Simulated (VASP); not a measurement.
# NaHg3 (Fm-3m) in VASP: a series of runs

The runs below take NaHg3 through single point, relaxation of cell and atoms, with LDA, PBEsol, BLYP+D3(BJ).

All numbers are computed with VASP 6.6.1; they aren't measurements. Logs are shortened: lines on timing, memory, paths and dates and some standing lists are left out, and cuts for length are marked.

**1. The cell of the first run**

Symmetry: Fm-3m, No. 225, cubic system. Conventional cell: a = 6.998 Å, b = 6.998 Å, c = 6.998 Å, α = 90.00°, β = 90.00°, γ = 90.00°. Within 4.0 Å of Na (site symmetry m-3m) lie 14 Hg at 3.03 to 3.50 Å. Hg (site symmetry -43m) has 4 Na at 3.03 Å and 10 Hg at 3.03 to 3.50 Å within 4.0 Å. Hg (site symmetry m-3m) has 8 Hg at 3.03 Å and 6 Na at 3.50 Å within 4.0 Å.

**2. Single point, LDA**

The input, INCAR:

```
PREC = Accurate
ENCUT = 520
EDIFF = 1E-6
ISMEAR = 1
SIGMA = 0.1
LREAL = F
LASPH = T
NELM = 100
ALGO = Normal
ISIF = 2
LWAVE = F
LCHARG = F
GGA = CA
NBANDS = 30
```

The input, KPOINTS:

```
Automatic mesh
0
Gamma
  6 6 6
```

The input, POSCAR:

```
NaHg3
1.0
    0.0000000000      3.4989677172      3.4989677172
    3.4989677172      0.0000000000      3.4989677172
    3.4989677172      3.4989677172      0.0000000000
Na Hg
1 3
Direct
    0.0000000000      0.0000000000      0.0000000000
    0.2500000000      0.2500000000      0.2500000000
    0.7500000000      0.7500000000      0.7500000000
    0.5000000000      0.5000000000      0.5000000000
```

Potentials or basis: VASP PAW LDA potentials, release 64 (Na_pv, Hg).

Run with:

```sh
$ cat potpaw_LDA.64/Na_pv/POTCAR potpaw_LDA.64/Hg/POTCAR > POTCAR
$ mpirun -np 1 vasp_std > vasp.out
```

OUTCAR:

```text
PREC = Accurate
   ENCUT = 520
   EDIFF = 1E-6
   ISMEAR = 1
   LREAL = F
   LASPH = T
   NELM = 100
   ISIF = 2
   GGA = CA

 ion  position               nearest neighbor table
   1  0.000  0.000  0.000-   2 3.03   3 3.03   3 3.03   3 3.03   3 3.03   2 3.03   2 3.03   2 3.03

   2  0.250  0.250  0.250-   1 3.03   4 3.03   1 3.03   1 3.03   1 3.03   4 3.03   4 3.03   4 3.03
                             3 3.50   3 3.50   3 3.50   3 3.50   3 3.50   3 3.50
   3  0.750  0.750  0.750-   1 3.03   4 3.03   4 3.03   4 3.03   4 3.03   1 3.03   1 3.03   1 3.03
                             2 3.50   2 3.50   2 3.50   2 3.50   2 3.50   2 3.50
   4  0.500  0.500  0.500-   2 3.03   3 3.03   2 3.03   2 3.03   2 3.03   3 3.03   3 3.03   3 3.03

  LATTYP: Found a face centered cubic cell.
 ALAT       =     6.9979354344

  Lattice vectors:

 A1 = (   0.0000000000,   3.4989677172,   3.4989677172)
 A2 = (   3.4989677172,   0.0000000000,   3.4989677172)
 A3 = (   3.4989677172,   3.4989677172,   0.0000000000)

Analysis of symmetry for initial positions (statically):
=====================================================================
 Subroutine PRICEL returns:
 Original cell was already a primitive cell.

 Routine SETGRP: Setting up the symmetry group for a
 face centered cubic supercell.

 Subroutine GETGRP returns: Found 48 space group operations
 (whereof 48 operations were pure point group operations)
 out of a pool of 48 trial point group operations.

The static configuration has the point symmetry O_h .

Analysis of symmetry for dynamics (positions and initial velocities):
=====================================================================
 Subroutine PRICEL returns:
 Original cell was already a primitive cell.

 Routine SETGRP: Setting up the symmetry group for a
 face centered cubic supercell.

 Subroutine GETGRP returns: Found 48 space group operations
 (whereof 48 operations were pure point group operations)
 out of a pool of 48 trial point group operations.

The dynamic configuration has the point symmetry O_h .

 Subroutine INISYM returns: Found 48 space group operations
 (whereof 48 operations are pure point group operations),
 and found     1 'primitive' translations

----------------------------------------------------------------------------------------

                                     Primitive cell

  volume of cell :      85.6741

  direct lattice vectors                    reciprocal lattice vectors
     0.000000000  3.498967717  3.498967717    -0.142899289  0.142899289  0.142899289
     3.498967717  0.000000000  3.498967717     0.142899289 -0.142899289  0.142899289
     3.498967717  3.498967717  0.000000000     0.142899289  0.142899289 -0.142899289

  length of vectors
     4.948287600  4.948287600  4.948287600     0.247508829  0.247508829  0.247508829

  position of ions in fractional coordinates (direct lattice)
     0.000000000  0.000000000  0.000000000
     0.250000000  0.250000000  0.250000000
     0.750000000  0.750000000  0.750000000
     0.500000000  0.500000000  0.500000000

  ion indices of the primitive-cell ions
   primitive index   ion index
                 1           1
                 2           2
                 3           3
                 4           4

----------------------------------------------------------------------------------------

 KPOINTS: Automatic mesh

Automatic generation of k-mesh.
 Grid dimensions read from file:
 generate k-points for:    6    6    6

 Generating k-lattice:

  Cartesian coordinates                     Fractional coordinates (reciprocal lattice)
    -0.023816548  0.023816548  0.023816548     0.166666667  0.000000000  0.000000000
     0.023816548 -0.023816548  0.023816548     0.000000000  0.166666667  0.000000000
     0.023816548  0.023816548 -0.023816548     0.000000000  0.000000000  0.166666667

  Length of vectors
     0.041251472  0.041251472  0.041251472

  Shift w.r.t. Gamma in fractional coordinates (k-lattice)
     0.000000000  0.000000000  0.000000000

 Subroutine IBZKPT returns following result:
 ===========================================

 Found     16 irreducible k-points:

 Following reciprocal coordinates:
            Coordinates               Weight
  0.000000  0.000000  0.000000      1.000000
  0.166667  0.000000  0.000000      8.000000
  0.333333  0.000000  0.000000      8.000000
  0.500000  0.000000  0.000000      4.000000
  0.166667  0.166667  0.000000      6.000000
  0.333333  0.166667  0.000000     24.000000
[... 8 lines left out ...]
 -0.333333  0.333333  0.166667     24.000000
 -0.333333  0.500000  0.166667     12.000000
   k-points           NKPTS =     16   k-points in BZ     NKDIM =     16   number of bands    NBANDS=     30
   number of dos      NEDOS =    301   number of ions     NIONS =      4
   total plane-waves  NPLWV =  64000
   dimension x,y,z NGX =    40 NGY =   40 NGZ =   40
   dimension x,y,z NGXF=    80 NGYF=   80 NGZF=   80
   ions per type =               1   3
   NGX,Y,Z   is equivalent  to a cutoff of  13.44, 13.44, 13.44 a.u.
   NGXF,Y,Z  is equivalent  to a cutoff of  26.88, 26.88, 26.88 a.u.
 SYSTEM =  unknown system
   PREC   = accura    normal or accurate (medium, high low for compatibility)
   ISTART =      0    job   : 0-new  1-cont  2-samecut
   ICHARG =      2    charge: 1-file 2-atom 10-const
   ISPIN  =      1    spin polarized calculation?
   LNONCOLLINEAR =      F non collinear calculations
   LSORBIT =      F    spin-orbit coupling
   LASPH  =      T    aspherical Exc in radial PAW
   ENCUT  =  520.0 eV  38.22 Ry    6.18 a.u.   9.20  9.20  9.20*2*pi/ulx,y,z
   NELM   =    100;   NELMIN=  2; NELMDL= -5     # of ELM steps
   EDIFF  = 0.1E-05   stopping-criterion for ELM
   LREAL  =      F    real-space projection
   EDIFFG = 0.1E-04   stopping-criterion for IOM
   NSW    =      0    number of steps for IOM
   IBRION =     -1    ionic relax: 0-MD 1-quasi-New 2-CG
   NFREE  =      0    steps in history (QN), initial steepest desc. (CG)
   ISIF   =      2    stress and relaxation
   ISYM   =      2    0-nonsym 1-usesym 2-fastsym
   POTIM  = 0.5000    time-step for ionic-motion
   TEBEG  =    0.0;   TEEND  =   0.0 temperature during run
   PSTRESS=    0.0 pullay stress
   NELECT =      43.0000    total number of electrons
   NUPDOWN=      -1.0000    fix difference up-down
   EMIN   =  10.00;   EMAX   =-10.00  energy-range for DOS
   EFERMI =   0.00;   METHOD = LEGACY
   ISMEAR =     1;   SIGMA  =   0.10  broadening in eV -4-tet -1-fermi 0-gaus
   EFERMI_NEDOS =   21; number of points for ismear=-14 and -15
   IALGO  =     38    algorithm
   IMIX   =      4    mixing-type and parameters
     AMIX     =   0.40;   BMIX     =  1.00
     AMIX_MAG =   1.60;   BMIX_MAG =  1.00
  volume/ion in A,a.u.               =      21.42       144.54
  Fermi-wavevector in a.u.,A,eV,Ry     =   1.301011  2.458555 23.029633  1.692630
  Thomas-Fermi vector in A             =   2.432173
   LORBIT       =      0    0 simple, 1 ext, 2 COOP (PROOUT), +10 PAW based schemes
   GGA     = CA    functional components
   LHFCALC =     F    Hartree Fock is set to
   AEXX    =    0.0000 exact exchange contribution
   IVDW    =     0    specifies the selected vdW correction
   LEPSILON=     F    determine dielectric tensor
   LRPA    =     F    only Hartree local field effects (RPA)
 non-spin polarized calculation
 Methfessel and Paxton  Order N= 1 SIGMA  =   0.10
  energy-cutoff  :      520.00
  volume of cell :       85.67
 maximum number of plane-waves:      2332
 NGX is ok and might be reduce to    40
   NGX = 19   NGY = 19   NGZ = 19

 number of electron      43.0000002 magnetization

 Free energy of the ion-electron system (eV)
  ---------------------------------------------------
  ext. energy  EPLUGINS =         0.00000000
  ---------------------------------------------------
  free energy    TOTEN  =        -5.25066242 eV

  energy without entropy =       -5.24731148  energy(sigma->0) =       -5.24954544

 E-fermi :   2.9914     XC(G=0): -10.9343

 val. band max:        2.9765245142   @ k =   0.5000   0.3333   0.0000
 cond. band min:       3.0119892913   @ k =   0.3333   0.0000   0.0000
 fundamental gap:      0.0354647772
 Fermi energy:         2.9913777219

 k-point     1 :       0.0000    0.0000    0.0000
  band No.  band energies     occupation
      1     -21.2731      2.00000
      2     -21.2731      2.00000
      3     -21.2731      2.00000
      4      -6.0924      2.00000
      5      -5.1061      2.00000
      6      -5.1061      2.00000
[... 22 lines left out ...]
     29       8.5556      0.00000
     30       8.5556      0.00000

 k-point     2 :       0.1667    0.0000    0.0000
  band No.  band energies     occupation
      1     -21.2737      2.00000
      2     -21.2731      2.00000
      3     -21.2731      2.00000
      4      -5.8293      2.00000
      5      -5.0252      2.00000
      6      -5.0252      2.00000
[... 22 lines left out ...]
     29       8.7833      0.00000
     30       9.7103      0.00000

 k-point     3 :       0.3333    0.0000    0.0000
  band No.  band energies     occupation
      1     -21.2750      2.00000
      2     -21.2732      2.00000
      3     -21.2732      2.00000
      4      -5.2242      2.00000
      5      -4.9382      2.00000
      6      -4.8772      2.00000
[... 22 lines left out ...]
     29      10.0499      0.00000
     30      13.2122      0.00000

 k-point     4 :       0.5000    0.0000    0.0000
  band No.  band energies     occupation
      1     -21.2756      2.00000
      2     -21.2733      2.00000
      3     -21.2733      2.00000
      4      -4.9230      2.00000
      5      -4.9137      2.00000
      6      -4.9137      2.00000
[... 352 lines left out ...]
     29      11.3620      0.00000
     30      13.0619      0.00000

 k-point    15 :      -0.3333    0.3333    0.1667
  band No.  band energies     occupation
      1     -21.2749      2.00000
      2     -21.2742      2.00000
      3     -21.2734      2.00000
      4      -5.0788      2.00000
      5      -5.0693      2.00000
      6      -4.9218      2.00000
[... 22 lines left out ...]
     29      12.4715      0.00000
     30      12.8767      0.00000

 k-point    16 :      -0.3333    0.5000    0.1667
  band No.  band energies     occupation
      1     -21.2752      2.00000
      2     -21.2740      2.00000
      3     -21.2735      2.00000
      4      -5.1640      2.00000
      5      -5.0525      2.00000
      6      -5.0417      2.00000
[... 22 lines left out ...]
     29      13.1019      0.00000
     30      13.1303      0.00000

------------------------ aborting loop because EDIFF is reached ----------------------------------------

  FORCE on cell =-STRESS in cart. coord.  units (eV):
  Direction    XX          YY          ZZ          XY          YZ          ZX
  --------------------------------------------------------------------------------------
  -------------------------------------------------------------------------------------
  Total        0.1278023      0.1278023      0.1278023      0.0000000      0.0000000     -0.0000000
  in kB        2.3900083      2.3900083      2.3900083      0.0000000      0.0000000     -0.0000000
  external PRESSURE =       2.3900083 kB  Pullay stress =       0.0000000 kB

 VOLUME and BASIS-vectors are now :
 -----------------------------------------------------------------------------
  energy-cutoff  :      520.00
  volume of cell :       85.67
      direct lattice vectors                 reciprocal lattice vectors
     0.000000000  3.498967717  3.498967717    -0.142899289  0.142899289  0.142899289
     3.498967717  0.000000000  3.498967717     0.142899289 -0.142899289  0.142899289
     3.498967717  3.498967717  0.000000000     0.142899289  0.142899289 -0.142899289

 POSITION                                       TOTAL-FORCE (eV/Angst)
 -----------------------------------------------------------------------------------
      0.00000      0.00000      0.00000         0.000000     -0.000000     -0.000000
      1.74948      1.74948      1.74948         0.000000      0.000000      0.000000
      5.24845      5.24845      5.24845        -0.000000     -0.000000      0.000000
      3.49897      3.49897      3.49897         0.000000     -0.000000     -0.000000
 -----------------------------------------------------------------------------------
    total drift:                               -0.000000      0.000000      0.000000

  FREE ENERGIE OF THE ION-ELECTRON SYSTEM (eV)
  ---------------------------------------------------
  free  energy   TOTEN  =        -5.2506624162 eV

  energy  without entropy=       -5.2473114819  energy(sigma->0) =       -5.24954544
```

It took 22 s on 1 thread of AMD EPYC 9R45 (Zen 5), shared host; peak memory 0.17 GiB.

What came out:

```
Free energy            : -5.2507 eV
Pressure               : 0.2 GPa
Band gap on the k mesh : zero (an odd number of electrons rules out a gap without spin polarisation)
```

Levels at points of the mesh, in eV from the Fermi level:
```tsv
k point	band 19	band 20	band 21	band 22	band 23	band 24
(0.00, 0.00, 0.00)	-6.43	-0.57	1.57	2.55	2.55	2.55
(0.50, 0.00, 0.00)	-5.75	-5.35	-0.06	1.43	1.43	2.67
(0.50, 0.50, 0.00)	-4.99	-4.64	-1.87	-1.20	-1.20	2.21
```

Caveat: spin-orbit coupling is left out, which moves the levels of the heavy elements.

**3. Single point, PBEsol**

This run uses another cell than the first one, of 23.05 Å³/atom.

The input, INCAR:

```
ALGO     = Normal         # electronic algorithm
EDIFF    = 1E-6           # SCF threshold, eV
ENCUT    = 520            # plane-wave cutoff, eV
GGA      = PS             # functional
ISIF     = 2              # what is computed and relaxed
ISMEAR   = 1              # smearing method
LASPH    = True           # aspherical terms in the spheres
LCHARG   = False          # write CHGCAR
LREAL    = False          # projectors in reciprocal space
LWAVE    = False          # write WAVECAR
NBANDS   = 30             # bands
NELM     = 100            # most SCF steps
PREC     = Accurate       # precision mode
SIGMA    = 0.1            # smearing width, eV
```

The input, KPOINTS:

```
k-points
0
Gamma
  6 6 6
```

The input, POSCAR:

```
NaHg3
1.0
    0.0000000000      3.5857511169      3.5857511169
    3.5857511169      0.0000000000      3.5857511169
    3.5857511169      3.5857511169      0.0000000000
Na Hg
1 3
Direct
    0.0000000000      0.0000000000      0.0000000000
    0.2500000000      0.2500000000      0.2500000000
    0.7500000000      0.7500000000      0.7500000000
    0.5000000000      0.5000000000      0.5000000000
```

Potentials or basis: VASP PAW PBE potentials, release 64 (Na_pv, Hg).

Run with:

```sh
$ cat potpaw_PBE.64/Na_pv/POTCAR potpaw_PBE.64/Hg/POTCAR > POTCAR
$ mpirun -np 1 vasp_std > vasp.out
```

OUTCAR:

```text
EDIFF = 1E-6
   ENCUT = 520
   GGA = PS
   ISIF = 2
   ISMEAR = 1
   LASPH = True
   LREAL = False
   NELM = 100
   PREC = Accurate

 ion  position               nearest neighbor table
   1  0.000  0.000  0.000-   3 3.11   3 3.11   3 3.11   2 3.11   3 3.11   2 3.11   2 3.11   2 3.11

   2  0.250  0.250  0.250-   1 3.11   1 3.11   1 3.11   1 3.11   4 3.11   4 3.11   4 3.11   4 3.11
                             3 3.59   3 3.59   3 3.59   3 3.59   3 3.59   3 3.59
[... 720 lines left out ...]
  FORCE on cell =-STRESS in cart. coord.  units (eV):
  Direction    XX          YY          ZZ          XY          YZ          ZX
  --------------------------------------------------------------------------------------
  -------------------------------------------------------------------------------------
  Total        0.1104169      0.1104169      0.1104169      0.0000000     -0.0000000     -0.0000000
  in kB        1.9185614      1.9185614      1.9185614      0.0000000     -0.0000000     -0.0000000
  external PRESSURE =       1.9185614 kB  Pullay stress =       0.0000000 kB

 VOLUME and BASIS-vectors are now :
 -----------------------------------------------------------------------------
  energy-cutoff  :      520.00
  volume of cell :       92.21
      direct lattice vectors                 reciprocal lattice vectors
     0.000000000  3.585751117  3.585751117    -0.139440799  0.139440799  0.139440799
     3.585751117  0.000000000  3.585751117     0.139440799 -0.139440799  0.139440799
     3.585751117  3.585751117  0.000000000     0.139440799  0.139440799 -0.139440799

 POSITION                                       TOTAL-FORCE (eV/Angst)
 -----------------------------------------------------------------------------------
      0.00000      0.00000      0.00000         0.000000     -0.000000     -0.000000
      1.79288      1.79288      1.79288         0.000000      0.000000      0.000000
      5.37863      5.37863      5.37863        -0.000000     -0.000000     -0.000000
      3.58575      3.58575      3.58575         0.000000     -0.000000     -0.000000
 -----------------------------------------------------------------------------------
    total drift:                               -0.000000      0.000000      0.000000

  FREE ENERGIE OF THE ION-ELECTRON SYSTEM (eV)
  ---------------------------------------------------
  free  energy   TOTEN  =        -3.9272164895 eV

  energy  without entropy=       -3.9235276564  energy(sigma->0) =       -3.92598688
```

stdout:

```text
POSCAR found type information on POSCAR NaHg
 POSCAR found :  2 types and       4 ions
 scaLAPACK will be used
 -----------------------------------------------------------------------------
|                                                                             |
|                                                                             |
|     You enforced a specific xc type in the INCAR file but a different       |
|     I HOPE YOU KNOW WHAT YOU ARE DOING!                                     |
|                                                                             |
 -----------------------------------------------------------------------------

 LDA part: xc-table for (Slater+PW92), standard interpolation
 POSCAR, INCAR and KPOINTS ok, starting setup
 FFT: planning ... GRIDC
 FFT: planning ... GRID_SOFT
 FFT: planning ... GRID
 WAVECAR not read
 entering main loop
```

Wall time 25 s (1 thread of AMD EPYC 9R45 (Zen 5), shared host); peak memory 0.21 GiB.

What came out:

- Free energy: -3.9272 eV
- Pressure: 0.2 GPa
- Band gap on the k mesh: zero (an odd number of electrons rules out a gap without spin polarisation)

Caveat: the PAW data sets were made with another functional, which shifts forces and pressure a little; spin-orbit coupling is left out, which moves the levels of the heavy elements.

(Continued in part 2 of 3.)

The gap in the log of VASP goes by the Fermi energy; the results here count the filled bands.